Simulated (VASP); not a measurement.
# Li2MnN2 (P-3m1) in VASP: single point with LDA+U

Aim: the single point of Li2MnN2 with LDA+U.

All numbers are computed with VASP 6.6.1; they aren't measurements. Logs are shortened: lines on timing, memory, paths and dates and some standing lists are left out, and cuts for length are marked.

## 1. The cell of the first run

It takes space group P-3m1 (No. 164, trigonal). Conventional cell: a = 3.026 Å, b = 3.026 Å, c = 5.423 Å, α = 90.00°, β = 90.00°, γ = 120.00°. Li (site symmetry 3m) has 4 N at 1.94 to 2.42 Å and 3 Li at 2.36 Å and 3 Mn at 2.59 Å within 2.6 Å. Mn (site symmetry -3m) has 6 N at 2.05 Å and 6 Li at 2.59 Å within 2.7 Å. Within 2.6 Å of N (site symmetry 3m) lie 4 Li at 1.94 to 2.42 Å and 3 Mn at 2.05 Å.

## 2. Single point, LDA+U, collinear spin

Input file INCAR:

```
PREC     = Accurate       # precision mode
ENCUT    = 520            # plane-wave cutoff, eV
EDIFF    = 1E-6           # SCF threshold, eV
ISMEAR   = -1             # smearing method
SIGMA    = 0.05           # smearing width, eV
LREAL    = F              # projectors in reciprocal space
LASPH    = T              # aspherical terms in the spheres
NELM     = 150            # most SCF steps
ALGO     = Normal         # electronic algorithm
ISIF     = 2              # what is computed and relaxed
LWAVE    = F              # write WAVECAR
LCHARG   = F              # write CHGCAR
ISPIN    = 2              # spin polarisation
MAGMOM   = -0.01 -0.01 3.13 -0.1 -0.1 # initial moments
LORBIT   = 11             # projections on sites
LMAXMIX  = 4              # l up to which the mixer works
LDAU     = T              # DFT+U
LDAUTYPE = 2            
LDAUL    = -1 2 -1        # shell
LDAUU    = 0 3 0          # U, eV
LDAUJ    = 0 0 0        
LDAUPRINT= 1            
NBANDS   = 26             # bands
```

Input file KPOINTS:

```
Automatic mesh
0
Gamma
  10 10 6
```

Input file POSCAR:

```
Li2MnN2
1.0
    3.0263108743      0.0000000000      0.0000000000
   -1.5131554371      2.6208620969      0.0000000000
    0.0000000000      0.0000000000      5.4232150044
Li Mn N
2 1 2
Direct
    0.6666666700      0.3333333300      0.3537370000
    0.3333333300      0.6666666700      0.6462630000
    0.0000000000      0.0000000000      0.0000000000
    0.6666666700      0.3333333300      0.8006810000
    0.3333333300      0.6666666700      0.1993190000
```

Potentials or basis: VASP PAW LDA potentials, release 64 (Li_sv, Mn_pv, N).

The run is started by

```sh
> cat potpaw_LDA.64/Li_sv/POTCAR potpaw_LDA.64/Mn_pv/POTCAR potpaw_LDA.64/N/POTCAR > POTCAR
> mpirun -np 1 vasp_std > vasp.out
```

OUTCAR:

```text
PREC = Accurate
   ENCUT = 520
   EDIFF = 1E-6
   ISMEAR = -1
   LREAL = F
   LASPH = T
   NELM = 150
   ISIF = 2
   ISPIN = 2
   LORBIT = 11

 ion  position               nearest neighbor table
   1  0.667  0.333  0.354-   5 1.94   5 1.94   5 1.94   2 2.36   2 2.36   2 2.36   3 2.59   3 2.59
                             3 2.59
   2  0.333  0.667  0.646-   4 1.94   4 1.94   4 1.94   1 2.36   1 2.36   1 2.36   3 2.59   3 2.59
                             3 2.59
   3  0.000  0.000  0.000-   4 2.05   5 2.05   5 2.05   4 2.05   4 2.05   5 2.05   1 2.59   2 2.59
                             2 2.59   1 2.59   2 2.59   1 2.59
   4  0.667  0.333  0.801-   2 1.94   2 1.94   2 1.94   3 2.05   3 2.05   3 2.05
   5  0.333  0.667  0.199-   1 1.94   1 1.94   1 1.94   3 2.05   3 2.05   3 2.05

  LATTYP: Found a hexagonal cell.
 ALAT       =     3.0263108743
 C/A-ratio  =     1.7920217815

  Lattice vectors:

 A1 = (   3.0263108743,   0.0000000000,   0.0000000000)
 A2 = (  -1.5131554371,   2.6208620969,   0.0000000000)
 A3 = (   0.0000000000,   0.0000000000,   5.4232150044)

Analysis of symmetry for initial positions (statically):
=====================================================================
 Subroutine PRICEL returns:
 Original cell was already a primitive cell.

 Routine SETGRP: Setting up the symmetry group for a
 hexagonal supercell.

 Subroutine GETGRP returns: Found 12 space group operations
 (whereof 12 operations were pure point group operations)
 out of a pool of 24 trial point group operations.

The static configuration has the point symmetry D_3d.

Analysis of symmetry for dynamics (positions and initial velocities):
=====================================================================
 Subroutine PRICEL returns:
 Original cell was already a primitive cell.

 Routine SETGRP: Setting up the symmetry group for a
 hexagonal supercell.

 Subroutine GETGRP returns: Found 12 space group operations
 (whereof 12 operations were pure point group operations)
 out of a pool of 24 trial point group operations.

The dynamic configuration has the point symmetry D_3d.

Analysis of structural, dynamic, and magnetic symmetry:
=====================================================================
 Subroutine PRICEL returns:
 Original cell was already a primitive cell.

 Routine SETGRP: Setting up the symmetry group for a
 hexagonal supercell.

 Subroutine GETGRP returns: Found 12 space group operations
 (whereof 12 operations were pure point group operations)
 out of a pool of 24 trial point group operations.

The overall configuration has the point symmetry D_3d.

 Subroutine INISYM returns: Found 12 space group operations
 (whereof 12 operations are pure point group operations),
 and found     1 'primitive' translations

----------------------------------------------------------------------------------------

                                     Primitive cell

  volume of cell :      43.0145

  direct lattice vectors                    reciprocal lattice vectors
     3.026310874  0.000000000  0.000000000     0.330435319  0.190776921  0.000000000
    -1.513155437  2.620862097  0.000000000     0.000000000  0.381553841  0.000000000
     0.000000000  0.000000000  5.423215004     0.000000000  0.000000000  0.184392468

  length of vectors
     3.026310874  3.026310874  5.423215004     0.381553841  0.381553841  0.184392468

  position of ions in fractional coordinates (direct lattice)
     0.666666670  0.333333330  0.353737000
     0.333333330  0.666666670  0.646263000
     0.000000000  0.000000000  0.000000000
     0.666666670  0.333333330  0.800681000
     0.333333330  0.666666670  0.199319000

  ion indices of the primitive-cell ions
   primitive index   ion index
                 1           1
                 2           2
                 3           3
                 4           4
                 5           5

----------------------------------------------------------------------------------------

 KPOINTS: Automatic mesh

[... 51 lines left out ...]
   total plane-waves  NPLWV =  23040
   dimension x,y,z NGX =    24 NGY =   24 NGZ =   40
   dimension x,y,z NGXF=    48 NGYF=   48 NGZF=   80
   ions per type =               2   1   2
   NGX,Y,Z   is equivalent  to a cutoff of  13.18, 13.18, 12.26 a.u.
   NGXF,Y,Z  is equivalent  to a cutoff of  26.37, 26.37, 24.52 a.u.
 SYSTEM =  unknown system
   PREC   = accura    normal or accurate (medium, high low for compatibility)
   ISTART =      0    job   : 0-new  1-cont  2-samecut
   ICHARG =      2    charge: 1-file 2-atom 10-const
   ISPIN  =      2    spin polarized calculation?
   LNONCOLLINEAR =      F non collinear calculations
   LSORBIT =      F    spin-orbit coupling
   LASPH  =      T    aspherical Exc in radial PAW
   ENCUT  =  520.0 eV  38.22 Ry    6.18 a.u.   5.63  5.63 10.08*2*pi/ulx,y,z
   NELM   =    150;   NELMIN=  2; NELMDL= -5     # of ELM steps
   EDIFF  = 0.1E-05   stopping-criterion for ELM
   LREAL  =      F    real-space projection
   EDIFFG = 0.1E-04   stopping-criterion for IOM
   NSW    =      0    number of steps for IOM
   IBRION =     -1    ionic relax: 0-MD 1-quasi-New 2-CG
   NFREE  =      0    steps in history (QN), initial steepest desc. (CG)
   ISIF   =      2    stress and relaxation
   ISYM   =      2    0-nonsym 1-usesym 2-fastsym
   POTIM  = 0.5000    time-step for ionic-motion
   TEBEG  =    0.0;   TEEND  =   0.0 temperature during run
   PSTRESS=    0.0 pullay stress
   NELECT =      29.0000    total number of electrons
   NUPDOWN=      -1.0000    fix difference up-down
   EMIN   =  10.00;   EMAX   =-10.00  energy-range for DOS
   EFERMI =   0.00;   METHOD = LEGACY
   ISMEAR =    -1;   SIGMA  =   0.05  broadening in eV -4-tet -1-fermi 0-gaus
   EFERMI_NEDOS =   21; number of points for ismear=-14 and -15
   IALGO  =     38    algorithm
   IMIX   =      4    mixing-type and parameters
     AMIX     =   0.40;   BMIX     =  1.00
     AMIX_MAG =   1.60;   BMIX_MAG =  1.00
  volume/ion in A,a.u.               =       8.60        58.06
  Fermi-wavevector in a.u.,A,eV,Ry     =   1.435498  2.712698 28.036915  2.060655
  Thomas-Fermi vector in A             =   2.554790
   LORBIT       =     11    0 simple, 1 ext, 2 COOP (PROOUT), +10 PAW based schemes
 LDA+U is selected, type is set to LDAUTYPE =  2
   angular momentum for each species LDAUL =    -1    2   -1
   U (eV)           for each species LDAUU =   0.0  3.0  0.0
   J (eV)           for each species LDAUJ =   0.0  0.0  0.0
   GGA     = CA    functional components
   LHFCALC =     F    Hartree Fock is set to
   AEXX    =    0.0000 exact exchange contribution
   IVDW    =     0    specifies the selected vdW correction
   LEPSILON=     F    determine dielectric tensor
   LRPA    =     F    only Hartree local field effects (RPA)
 spin polarized calculation
  energy-cutoff  :      520.00
  volume of cell :       43.01
 maximum number of plane-waves:      1178
 NGX is ok and might be reduce to    24
   NGX = 11   NGY = 11   NGZ = 21

atom =   3  type =  2  l = 2

 onsite density matrix

spin component  1

  0.8184 -0.0000 -0.0000  0.1727 -0.0000
 -0.0000  0.7004  0.0000  0.0000  0.1727
 -0.0000  0.0000  0.9403 -0.0000  0.0000
  0.1727  0.0000 -0.0000  0.7004  0.0000
 -0.0000  0.1727  0.0000  0.0000  0.8184

spin component  2

  0.1803  0.0000 -0.0000 -0.1055  0.0000
  0.0000  0.2544 -0.0000  0.0000 -0.1055
 -0.0000 -0.0000  0.0890  0.0000  0.0000
 -0.1055  0.0000  0.0000  0.2544 -0.0000
  0.0000 -0.1055  0.0000 -0.0000  0.1803

 occupancies and eigenvectors

  o =  0.0890  v =  0.0000  0.0000  0.0000  0.0000  0.0000 -0.0000  0.0000 -1.0000 -0.0000  0.0000      0.0000  0.0000  0.0000  0.0000  0.0000  0.0000  0.0000  0.0000  0.0000  0.0000
  o =  0.1055  v =  0.0000  0.0000  0.0000  0.0000  0.0000 -0.6165  0.3787  0.0000 -0.4369  0.5344      0.0000  0.0000  0.0000  0.0000  0.0000  0.0000  0.0000  0.0000  0.0000  0.0000
  o =  0.1055  v =  0.0000  0.0000  0.0000  0.0000  0.0000 -0.5344 -0.4369  0.0000 -0.3787 -0.6165      0.0000  0.0000  0.0000  0.0000  0.0000  0.0000  0.0000  0.0000  0.0000  0.0000
  o =  0.3292  v =  0.0000  0.0000  0.0000  0.0000  0.0000 -0.4367 -0.5348  0.0000  0.6162  0.3790      0.0000  0.0000  0.0000  0.0000  0.0000  0.0000  0.0000  0.0000  0.0000  0.0000
  o =  0.3292  v =  0.0000  0.0000  0.0000  0.0000  0.0000  0.3790 -0.6162 -0.0000 -0.5348  0.4367      0.0000  0.0000  0.0000  0.0000  0.0000  0.0000  0.0000  0.0000  0.0000  0.0000
  o =  0.5769  v =  0.4393  0.5332  0.0000 -0.6142 -0.3813  0.0000  0.0000  0.0000  0.0000  0.0000      0.0000  0.0000  0.0000  0.0000  0.0000  0.0000  0.0000  0.0000  0.0000  0.0000
  o =  0.5769  v = -0.3813  0.6142 -0.0000  0.5332 -0.4393  0.0000  0.0000  0.0000  0.0000  0.0000      0.0000  0.0000  0.0000  0.0000  0.0000  0.0000  0.0000  0.0000  0.0000  0.0000
  o =  0.9403  v = -0.0000  0.0000 -1.0000 -0.0000  0.0000  0.0000  0.0000  0.0000  0.0000  0.0000      0.0000  0.0000  0.0000  0.0000  0.0000  0.0000  0.0000  0.0000  0.0000  0.0000
  o =  0.9419  v =  0.6142 -0.3814 -0.0000  0.4393 -0.5332  0.0000  0.0000  0.0000  0.0000  0.0000      0.0000  0.0000  0.0000  0.0000  0.0000  0.0000  0.0000  0.0000  0.0000  0.0000
  o =  0.9419  v = -0.5332 -0.4393  0.0000 -0.3814 -0.6142  0.0000  0.0000  0.0000  0.0000  0.0000      0.0000  0.0000  0.0000  0.0000  0.0000  0.0000  0.0000  0.0000  0.0000  0.0000

 number of electron      29.0000004 magnetization       3.0000096

 Free energy of the ion-electron system (eV)
  ---------------------------------------------------
  ext. energy  EPLUGINS =         0.00000000
  ---------------------------------------------------
  free energy    TOTEN  =       -32.77430913 eV

  energy without entropy =      -32.77430776  energy(sigma->0) =      -32.77430845

 E-fermi :   5.8968     XC(G=0): -11.6627

 val. band max:        5.3579341983   @ k =   0.0000   0.0000   0.0000
 cond. band min:       6.3716545408   @ k =   0.0000   0.3000   0.3333
 fundamental gap:      1.0137203425
 Fermi energy:         5.8967854679

 spin component 1

 k-point     1 :       0.0000    0.0000    0.0000
  band No.  band energies     occupation
      1     -44.3691      1.00000
      2     -44.3060      1.00000
      3     -44.3060      1.00000
      4     -38.2110      1.00000
      5     -38.0593      1.00000
      6      -9.4992      1.00000
[... 1385 lines left out ...]
     25      20.0969      0.00000
     26      21.2486      0.00000

 [... further k-points ...]
[... 5 lines left out ...]
  --------------------------------------------------------------------------------------
  -------------------------------------------------------------------------------------
  Total       -2.7177685     -2.7177685     -2.3336221     -0.0000000      0.0000000     -0.0000000
  in kB     -101.2298317   -101.2298317    -86.9213723     -0.0000000      0.0000000     -0.0000000
  external PRESSURE =     -96.4603453 kB  Pullay stress =       0.0000000 kB

 VOLUME and BASIS-vectors are now :
 -----------------------------------------------------------------------------
  energy-cutoff  :      520.00
  volume of cell :       43.01
      direct lattice vectors                 reciprocal lattice vectors
     3.026310874  0.000000000  0.000000000     0.330435319  0.190776921  0.000000000
    -1.513155437  2.620862097  0.000000000     0.000000000  0.381553841  0.000000000
     0.000000000  0.000000000  5.423215004     0.000000000  0.000000000  0.184392468

 POSITION                                       TOTAL-FORCE (eV/Angst)
 -----------------------------------------------------------------------------------
      1.51316      0.87362      1.91839         0.000000     -0.000000     -0.119592
     -0.00000      1.74724      3.50482        -0.000000      0.000000      0.119592
      0.00000      0.00000      0.00000        -0.000000      0.000000      0.000000
      1.51316      0.87362      4.34227         0.000000     -0.000000      0.221823
     -0.00000      1.74724      1.08095        -0.000000      0.000000     -0.221823
 -----------------------------------------------------------------------------------
    total drift:                                0.000000     -0.000000      0.000000

  FREE ENERGIE OF THE ION-ELECTRON SYSTEM (eV)
  ---------------------------------------------------
  free  energy   TOTEN  =       -32.7743091255 eV

  energy  without entropy=      -32.7743077646  energy(sigma->0) =      -32.77430845

 total charge

# of ion       s       p       d       tot
------------------------------------------
    1        2.041   0.126   0.000   2.166
    2        2.041   0.126   0.000   2.166
    3        0.338   6.420   4.906  11.664
    4        1.227   2.417   0.000   3.645
    5        1.227   2.417   0.000   3.645
--------------------------------------------------
tot          6.874  11.506   4.906  23.286

 magnetization (x)

# of ion       s       p       d       tot
------------------------------------------
    1       -0.001  -0.005   0.000  -0.006
    2       -0.001  -0.005   0.000  -0.006
    3        0.029   0.039   3.017   3.085
    4       -0.003  -0.054   0.000  -0.057
    5       -0.003  -0.054   0.000  -0.057
--------------------------------------------------
tot          0.023  -0.080   3.017   2.959
```

It took 2.7 min on 1 thread of AMD EPYC 7R13 (Zen 3), shared host; peak memory 0.21 GiB.

Results:

```
Free energy                                           : -32.7743 eV
Largest force                                         : 0.222 eV/Å
Band gap on the k mesh                                : 1.01 eV (least direct gap 1.44 eV)
Net moment                                            : 3.00 μB per cell
Site moments                                          : Li -0.01; Mn +3.08; N -0.06 μB
Valence electrons inside the program's atomic spheres : Li 2.17; Mn 11.66; N 3.65
```

Forces on the atoms (eV/Å):
```
Li   0.000  0.000 -0.120
Li   0.000  0.000  0.120
Mn   0.000  0.000  0.000
N    0.000  0.000  0.222
N    0.000  0.000 -0.222
```

Eigenvalues of the final occupation matrices:
| site | spin | trace | eigenvalues |
| --- | --- | --- | --- |
| site 3 d | 1 | 3.98 | 0.58 0.58 0.94 0.94 0.94 |
| site 3 d | 2 | 0.96 | 0.09 0.11 0.11 0.33 0.33 |

Caveat: the cutoff is under 1.25 times the usual one of these potentials, so pressure, stress and relaxed cells hold a basis-set (Pulay) error; a cell with one magnetic atom can't hold antiferromagnetic order, which such compounds often take. A k mesh can miss the band edges.
